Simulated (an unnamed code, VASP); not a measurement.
## SrFe2As2: VASP beside the unnamed code

Aim: how closely do two programs agree when they are given the same cell, functional and k mesh? The cell is taken from a series of runs on this material, whose earlier steps may have relaxed or scaled it; both programs get it as it stands.

Main program and level: unnamed code; plane waves, with VASP 6.6.1 beside it; single point at PBEsol.

## 1. The structure

Symmetry: Fmmm, No. 69, orthorhombic system. The conventional cell has a = 5.518 Å, b = 5.578 Å, c = 12.296 Å, α = 90.00°, β = 90.00°, γ = 90.00°. Nearest to Sr lie 8 As at 3.24 to 3.27 Å. Nearest to As lie 4 Fe at 2.39 Å and 4 Sr at 3.24 to 3.27 Å. Nearest to Fe lie 4 As at 2.39 Å. Farther neighbours are not listed.

Coordinates:

```cif
data_structure
_symmetry_space_group_name_H-M 'Fmmm'
_symmetry_Int_Tables_number 69
_cell_length_a 5.5175
_cell_length_b 5.5783
_cell_length_c 12.2965
_cell_angle_alpha 90.000
_cell_angle_beta 90.000
_cell_angle_gamma 90.000
_cell_volume 378.47
loop_
_atom_site_label
_atom_site_type_symbol
_atom_site_symmetry_multiplicity
_atom_site_Wyckoff_symbol
_atom_site_fract_x
_atom_site_fract_y
_atom_site_fract_z
_atom_site_occupancy
Sr1 Sr 4 a 0.00000 0.00000 0.00000 1
As1 As 8 i 0.50000 0.00000 0.13880 1
Fe1 Fe 8 f 0.75000 0.75000 0.25000 1
```

## 2. The unnamed code: single point, PBEsol

The unnamed code runs on its default PAW (the set named soft_2) files.

With cell and atoms fixed, the geometry can't cause a difference; cores, projectors, grids and the points listed under the comparison can.

input.yaml

```yaml
crystal:
  lattice:
    - [0.0, 2.78915, 6.14825]
    - [2.75875, 0.0, 6.14825]
    - [2.75875, 2.78915, 0.0]
  atoms:
    - { symbol: Sr, position: [0.0, 0.0, 0.0] }
    - { symbol: As, position: [0.6388, 0.6388, 0.3612] }
    - { symbol: As, position: [0.3612, 0.3612, 0.6388] }
    - { symbol: Fe, position: [0.25, 0.25, 0.25], spin: 3.0 }
    - { symbol: Fe, position: [0.75, 0.75, 0.75], spin: 3.0 }
hamiltonian:
  xc: pbesol
  pseudopotentials: { kind: paw }
magnetization:
  spin_polarized: true
kpoints:
  mp_grid: { grid: [8, 8, 8] }
scf:
  occupations: { method: methfessel_paxton, width: 0.1 }
  n_extra_bands: 10
output:
  forces: true
  stress: true
  eigenvalues: true
  write_density: true
  write_potential: true
  elf: true
  volumetric_format: npy
```

The run is started by

```bash
dft run input.yaml --threads 2 --pin off --max-ram 4608MiB --backend cpu --events-out ev --progress --plain --runs-dir out
```

Numbers of over 12 decimals in the logs are rounded to 6 here.

Log:

```text
Warning: the band count 46 (scf.n_extra_bands) hosts the net moment |M| = 6.0000 μB (N_el = 72) but caps the reachable moment at 2·n_bands − N_el = 20.0000 μB, below the 47 bands that the automatic rule leaves for it — a moment growing past the seed, or the majority channel's smearing tail, pins there with fewer empty majority states than that count leaves; raise or omit scf.n_extra_bands unless the cap is intended
scf.n_extra_bands = 10 over 36 filled bands (N_el = 72.0): the run solves 46 bands
Engine: dft, aarch64-unknown-linux-gnu
Pseudopotentials: kind: paw
Pseudopotential: Sr, paw, valence charge 10, recommended cutoff 420 eV (normal), Sr.paw
Pseudopotential: As, paw, valence charge 15, recommended cutoff 420 eV (normal), As.paw
Pseudopotential: Fe, paw, valence charge 16, recommended cutoff 420 eV (normal), Fe.paw
Functional definition: PBEsol
  exchange = pbesol_x
  correlation = pbesol_c
Crystal: 5 atoms, lattice volume = 94.616 Å³
Basis set: ecut = 420 eV, 1889 PW (Γ), exchange–correlation on 96×96×54 points (8 copies of the dense FFT grid, shifted against one another)
Bands: 46, of which v1, the nominal top of the filled ones, is band 36 counted from 1 (35 counted from 0)
Symmetry: 8 space group operations
Space group: Fmmm (ITA 69), of the structure as read, at distance tolerance 4.6e-5 Å
Magnetic group: BNS 69.521 (UNI 619), of the structure as read, at distance tolerance 4.6e-5 Å
k-points: 95 of 512
Non-local potential: Sr, projectors of the file, l = 0: 3, l = 1: 2, l = 2: 2
Non-local potential: As, projectors of the file, l = 0: 2, l = 1: 2, l = 2: 3, l = 3: 1
Non-local potential: Fe, projectors of the file, l = 0: 3, l = 1: 2, l = 2: 3, l = 3: 1
PAW form: soft (Blöchl's): semilocal exchange-correlation on the pseudo side does not see the compensation charge
PAW frozen core: Sr, regenerated for the run's functional, and the local potential with it (the file was generated under x = pbe(κ = 0.804, μ = 0.219515), c = pbe(β = 0.066725))
PAW frozen core: As, regenerated for the run's functional, and the local potential with it (the file was generated under x = pbe(κ = 0.804, μ = 0.219515), c = pbe(β = 0.066725))
PAW frozen core: Fe, regenerated for the run's functional, and the local potential with it (the file was generated under x = pbe(κ = 0.804, μ = 0.219515), c = pbe(β = 0.066725))
PAW one-centre angular grid: Sr, 110 points (default); XC on 64 Gauss nodes
PAW one-centre angular grid: As, 590 points (default); XC on 64 Gauss nodes
PAW one-centre angular grid: Fe, 590 points (default); XC on 64 Gauss nodes
Initial density: superposition of atomic densities (chi_scale 0.1, normalization cell, long waves kept (reshape's long-wave potential 0.03 eV rms))
Starting moments: Σ|m| = 6 μB on 2 of 5 sites
Initial wavefunctions: pseudopotential atomic-orbital guess
Functional: x = pbesol(κ = 0.804, μ = 0.123457), c = pbesol(β = 0.046)
SCF iter   1: F=—  HF=-22017.625106 eV  |F-HF|=—  |Δ(HF+E_count)|=         —  Δρ=2.90e-2 (↑2.90e-2 ↓2.31e-2)  dr2=2.85e0  dr2_m=1.49e-1  M=5.035 μB ∫|m|=5.372 μB  β_m=0.30  ethr=3.10e-3  ⟨swp⟩=7.5  Hψ=37713  notcnv=0  defer=8
Mixer restart at iter 1: flushing history
preconditioner: auto → Kerker (q_TF=auto, 2.607 Å⁻¹)  [metal: Δε(μ)=0.013 eV  Ē_g=9.271 eV  σ=0.100 eV  W_gap=0.07  n_scr=32 (ndim 8)  ℏωp=22.3 eV  f_vac=0.000  D(μ)=3.99/eV (n_scr^D=32)]
spin=Collinear: Kerker preconditioning applied to the charge; magnetization (m = ρ↑ − ρ↓) channel mixes plain (no charge-response kernel on spin).
SCF iter   2: F=—  HF=-22017.442740 eV  |F-HF|=—  |Δ(HF+E_count)|=   1.82e-1  Δρ=2.20e-2 (↑1.93e-2 ↓2.20e-2)  dr2=1.35e0  dr2_m=1.71e-1  M=4.821 μB ∫|m|=5.165 μB  β_m=0.60  ethr=3.10e-3  ⟨swp⟩=2.1  Hψ=11373  notcnv=0  defer=689
SCF iter   3: F=—  HF=-22018.345170 eV  |F-HF|=—  |Δ(HF+E_count)|=   9.02e-1  Δρ=2.29e-2 (↑2.29e-2 ↓2.12e-2)  dr2=3.36e-1  dr2_m=3.67e-1  M=4.147 μB ∫|m|=4.550 μB  β_m=0.80  ethr=1.88e-3  ⟨swp⟩=3.0  Hψ=13180  notcnv=0  defer=689
SCF iter   4: F=—  HF=-22018.435921 eV  |F-HF|=—  |Δ(HF+E_count)|=   9.08e-2  Δρ=2.51e-2 (↑1.10e-2 ↓2.51e-2)  dr2=5.19e-1  dr2_m=2.64e-1  M=3.675 μB ∫|m|=4.113 μB  β_m=0.12  ethr=4.66e-4  ⟨swp⟩=2.8  Hψ=14422  notcnv=0  defer=642
SCF iter   5: F=—  HF=-22018.440188 eV  |F-HF|=—  |Δ(HF+E_count)|=   4.27e-3  Δρ=1.70e-2 (↑1.70e-2 ↓1.45e-2)  dr2=1.20e-1  dr2_m=1.96e-1  M=3.516 μB ∫|m|=3.946 μB  β_m=0.43  ethr=4.66e-4  ⟨swp⟩=2.1  Hψ=11260  notcnv=0  defer=642
SCF iter   6: F=—  HF=-22018.731536 eV  |F-HF|=—  |Δ(HF+E_count)|=         —  Δρ=4.26e-2 (↑4.26e-2 ↓3.48e-2)  dr2=6.59e-2  dr2_m=1.28e0  M=1.499 μB ∫|m|=1.915 μB  β_m=1.00  ethr=1.66e-4  ⟨swp⟩=2.9  Hψ=15446  notcnv=0  defer=652
Mixer restart at iter 6: flushing history
[...]
spin=Collinear: Kerker preconditioning applied to the charge; magnetization (m = ρ↑ − ρ↓) channel mixes plain (no charge-response kernel on spin).
SCF iter   2: F=—  HF=-22018.627559 eV  |F-HF|=—  |Δ(HF+E_count)|=   3.88e-4  S|Δr|=    0.00e0  Δρ=6.05e-4 (↑6.03e-4 ↓6.05e-4)  dr2=1.11e-3  dr2_m=9.15e-5  M=0.000 μB ∫|m|=3.803 μB  β_m=0.28  ethr=1.08e-5  ⟨swp⟩=1.9  Hψ=9432  notcnv=0
SCF iter   3: F=—  HF=-22018.627487 eV  |F-HF|=—  |Δ(HF+E_count)|=   7.16e-5  S|Δr|=    0.00e0  Δρ=3.79e-4 (↑3.72e-4 ↓3.79e-4)  dr2=1.12e-3  dr2_m=6.64e-5  M=-0.000 μB ∫|m|=3.800 μB  β_m=0.25  ethr=1.54e-6  ⟨swp⟩=2.0  Hψ=10021  notcnv=0
[...]
SCF iter   5: F=—  HF=-22018.627457 eV  |F-HF|=—  |Δ(HF+E_count)|=   1.67e-5  S|Δr|=    0.00e0  Δρ=7.65e-4 (↑7.65e-4 ↓4.27e-4)  dr2=1.32e-3  dr2_m=6.97e-5  M=-0.008 μB ∫|m|=3.809 μB  β_m=0.31  ethr=5.96e-7  ⟨swp⟩=2.0  Hψ=10674  notcnv=0  recentre
SCF iter   6: F=—  HF=-22018.627421 eV  |F-HF|=—  |Δ(HF+E_count)|=   3.56e-5  S|Δr|=    0.00e0  Δρ=2.45e-4 (↑9.13e-5 ↓2.45e-4)  dr2=1.02e-4  dr2_m=1.38e-5  M=0.002 μB ∫|m|=3.810 μB  β_m=0.46  ethr=5.96e-7  ⟨swp⟩=1.3  Hψ=8834  notcnv=0
SCF iter   7: F=—  HF=-22018.627414 eV  |F-HF|=—  |Δ(HF+E_count)|=   7.26e-6  S|Δr|=    0.00e0  Δρ=8.24e-5 (↑5.46e-5 ↓8.24e-5)  dr2=1.21e-5  dr2_m=2.75e-6  M=0.000 μB ∫|m|=3.815 μB  β_m=0.73  ethr=1.41e-7  ⟨swp⟩=2.0  Hψ=10490  notcnv=0
SCF iter   8: F=—  HF=-22018.627423 eV  |F-HF|=—  |Δ(HF+E_count)|=   9.10e-6  S|Δr|=    0.00e0  Δρ=3.93e-5 (↑3.20e-5 ↓3.93e-5)  dr2=9.08e-7  dr2_m=7.79e-7  M=0.000 μB ∫|m|=3.819 μB  β_m=0.75  ethr=1.68e-8  ⟨swp⟩=2.1  Hψ=10474  notcnv=0
SCF iter   9: F=—  HF=-22018.627424 eV  |F-HF|=—  |Δ(HF+E_count)|=   5.69e-7  S|Δr|=    0.00e0  Δρ=3.44e-5 (↑3.44e-5 ↓2.76e-5)  dr2=3.57e-6  dr2_m=2.32e-7  M=-0.000 μB ∫|m|=3.821 μB  β_m=0.75  ethr=1.26e-9  ⟨swp⟩=2.1  Hψ=15318  notcnv=0
SCF iter  10: F=—  HF=-22018.627423 eV  |F-HF|=—  |Δ(HF+E_count)|=   1.92e-7  S|Δr|=    0.00e0  Δρ=9.09e-6 (↑9.09e-6 ↓8.16e-6)  dr2=2.90e-7  dr2_m=1.53e-8  M=-0.000 μB ∫|m|=3.822 μB  β_m=0.85  ethr=1.26e-9  ⟨swp⟩=2.0  Hψ=10317  notcnv=0
SCF iter  11: F=-22018.627423 eV  HF=-22018.627423 eV  |F-HF|=4.27e-8  |Δ(HF+E_count)|=   1.95e-8  S|Δr|=    0.00e0  Δρ=4.69e-6 (↑4.69e-6 ↓3.38e-6)  dr2=4.88e-8  dr2_m=1.48e-9  M=0.000 μB ∫|m|=3.822 μB  ethr=1.39e-10  ⟨swp⟩=8.9  Hψ=53254  notcnv=0
SCF 4 converged in 11 iterations: F = -22018.627423 eV  dr2 = 4.88e-8
iter 1 solved again at ethr=2.85e-5 eV; its pass at ethr=3.10e-3 eV (dr2=2.05e-2 eV) is discarded
SCF iter   1: F=—  HF=-22018.707568 eV  |F-HF|=—  |Δ(HF+E_count)|=         —  Δρ=1.53e-5 (↑1.51e-5 ↓1.53e-5)  dr2=5.56e-7  dr2_m=6.41e-9  M=0.000 μB ∫|m|=3.798 μB  β_m=0.30  ethr=2.85e-5  ⟨swp⟩=2.0  Hψ=50065  notcnv=0
eigensolver tolerance schedule: the retry pair's looser diagonalisation over-reported the residual by 36959.74 of it (diagonalisation noise at an unbounded share of the residual, at the tolerance the schedule requests for it); recorded, not acted on — ethr = c·dr2/N_el stays at c = 1.0e-1
preconditioner: auto → Kerker (q_TF=auto, 2.607 Å⁻¹)  [metal: Δε(μ)=0.045 eV  Ē_g=9.189 eV  σ=0.100 eV  W_gap=0.11  n_scr=32 (ndim 8)  ℏωp=22.3 eV  f_vac=0.000  D(μ)=4.84/eV (n_scr^D=40)]
spin=Collinear: Kerker preconditioning applied to the charge; magnetization (m = ρ↑ − ρ↓) channel mixes plain (no charge-response kernel on spin).
SCF iter   2: F=-22018.707620 eV  HF=-22018.707621 eV  |F-HF|=2.02e-7  |Δ(HF+E_count)|=   5.23e-5  Δρ=9.12e-6 (↑9.12e-6 ↓6.44e-6)  dr2=2.12e-7  dr2_m=5.57e-9  M=0.000 μB ∫|m|=3.798 μB  ethr=7.72e-10  ⟨swp⟩=4.9  Hψ=31426  notcnv=0
SCF 5 converged in 2 iterations: F = -22018.707620 eV  dr2 = 2.12e-7
WARN: the starting moments were not kept: 1 of 2 ended reversed and 1 kept their direction, counting a site from 0.1 of the cell's largest site moment. The largest reversed, site 4 (counted from 0, in the order of the report's site_moments_mub), started with +3.0 μB and closes at -1.7e0 μB in its sphere. The net magnetisation is 2.7e-5 μB in size, at most 0.1 of the 6 μB that the starting moments add up to as vectors [...]
this state was not tested for a lower state beside it, because cold or Methfessel-Paxton smearing, or corrected tetrahedra, fill the levels in a way that the test cannot read (fill_not_monotonic; see scf.lower_state_search)
SCF converged after 11 iterations
Magnetization: 0.0000 μB (36.0000 up, 36.0000 down)
Absolute magnetization: 3.8249 μB (∫|ρ↑−ρ↓|, with the PAW one-centre terms)
Spin contamination: 1.3640 ħ² per cell (⟨S²⟩ above its minimum at these occupations)
Per-site moments (μB) at R_I (Å): [(-2.0619088351170652e-7, 1.338161), (-6.992574656177195e-7, 0.986317), (-6.992574653978418e-7, 0.986317), (1.693571, 0.986317), (-1.693544, 0.986317)]
Free energy (F): -22018.627423 eV
Harris-Foulkes:  -22018.627423 eV  (|F-HF|=4.27e-8)
Internal energy: -22018.631428 eV  (E = F + TS)
E sigma→0 (E₀):  -22018.628425 eV
Entropy (-TS):   0.004005 eV (0.801 meV/atom)
Fermi energy:    12.436449 eV
Step filling:    the computed levels leave a gap of 0.0000 eV = 0.0 smearing widths at the electron count; against every level under it full and every level over it empty, smearing changes F+E_penalty+E_count by +0.736 meV and its σ→0 estimate by -0.265 meV
--- Per-component energies (eV) ---
  E_band       = -1071.062604
  E_kinetic    = 1157.407919
  E_local      = -10937.832349  (includes V_loc(G=0)·N_el)
  E_nonlocal   = -689.459467
  E_hartree    = 5101.582188
  E_xc         = -563.867475
  E_vxc        = -623.804294  (∫ρ·V_xc dr)
  E_paw        = -8903.929550  (= ΣΔE_a)
  E_vpaw       = -180.522055  (= ΣTr[D̂ρ^β])
  E_aug_tail   = 0.001658  (compensation charges beyond the density's cutoff)
  E_ewald      = -7184.959961
  E_core_change = 2.425608  (= ΣΔE_core)
  E_smearing   = 0.004005  (= −TS)
  E_closure    = -0.000000  (closes the sum)
  Σ components = -22018.627423   (vs F -22018.627423, Δ=0.00e0)
--- Forces (eV/Å), atoms counted from 1 ---
  atom   1  Sr     0.00000000     0.00000000     0.00000000
  atom   2  As     0.00000000     0.00000000     1.07103418
  atom   3  As     0.00000000     0.00000000    -1.07103418
  atom   4  Fe     0.00000000     0.00000000     0.00000000
  atom   5  Fe     0.00000000     0.00000000     0.00000000
  max |Σ_I F_I| component: 0.00e0 eV/Å
--- Stress (GPa, compression-positive) ---
       -4.616314       0.000000       0.000000
        0.000000      -5.725767       0.000000
        0.000000       0.000000      -6.724099
  P = ⅓ Tr σ = -5.6887 GPa (-56.887 kbar)
--- Band table (eV; the first three rows and the last of 190) ---
  k-point 0 ↑: bands = [... 32 lower, 12.0838, 12.2636, 12.2668, 12.2928, 13.1252, 13.1302, 14.6889, 14.7120, ... 6 higher]
  k-point 1 ↑: bands = [... 32 lower, 11.8661, 12.1105, 12.1716, 12.3242, 13.0500, 13.1919, 14.3462, 14.4786, ... 6 higher]
  k-point 2 ↑: bands = [... 32 lower, 11.4548, 11.9100, 11.9300, 12.3261, 12.8076, 13.3849, 14.1247, 14.4895, ... 6 higher]
  k-point 94 ↓: bands = [... 32 lower, 11.3758, 12.3839, 12.3868, 12.4303, 12.5812, 13.1263, 13.9109, 14.7279, ... 6 higher]
```

It took 7.1 min on 2 threads of Arm Neoverse V2, shared host; peak memory 2.6 GiB.

The column dr2 measures how far the density is from self-consistency, as an energy; F and HF (Harris–Foulkes) agree once it is small.

The run ends at a pressure of -5.69 GPa, with forces up to 1.1 eV/Å.

(Part 1 of 2 ends here.)

[Lines on the potential files, build, host, timing and source positions are cut from VASP's logs without a mark.]

[Logs are printed without paths, hosts, clocks, repeated set-up lines and the standing remarks that a program may print on its own settings, such as how far it seeks lower states.]

[Hosts, paths, dates, database ids (printed as entryN), source tags and the programs' standing remarks are cut or masked in the printed files.]
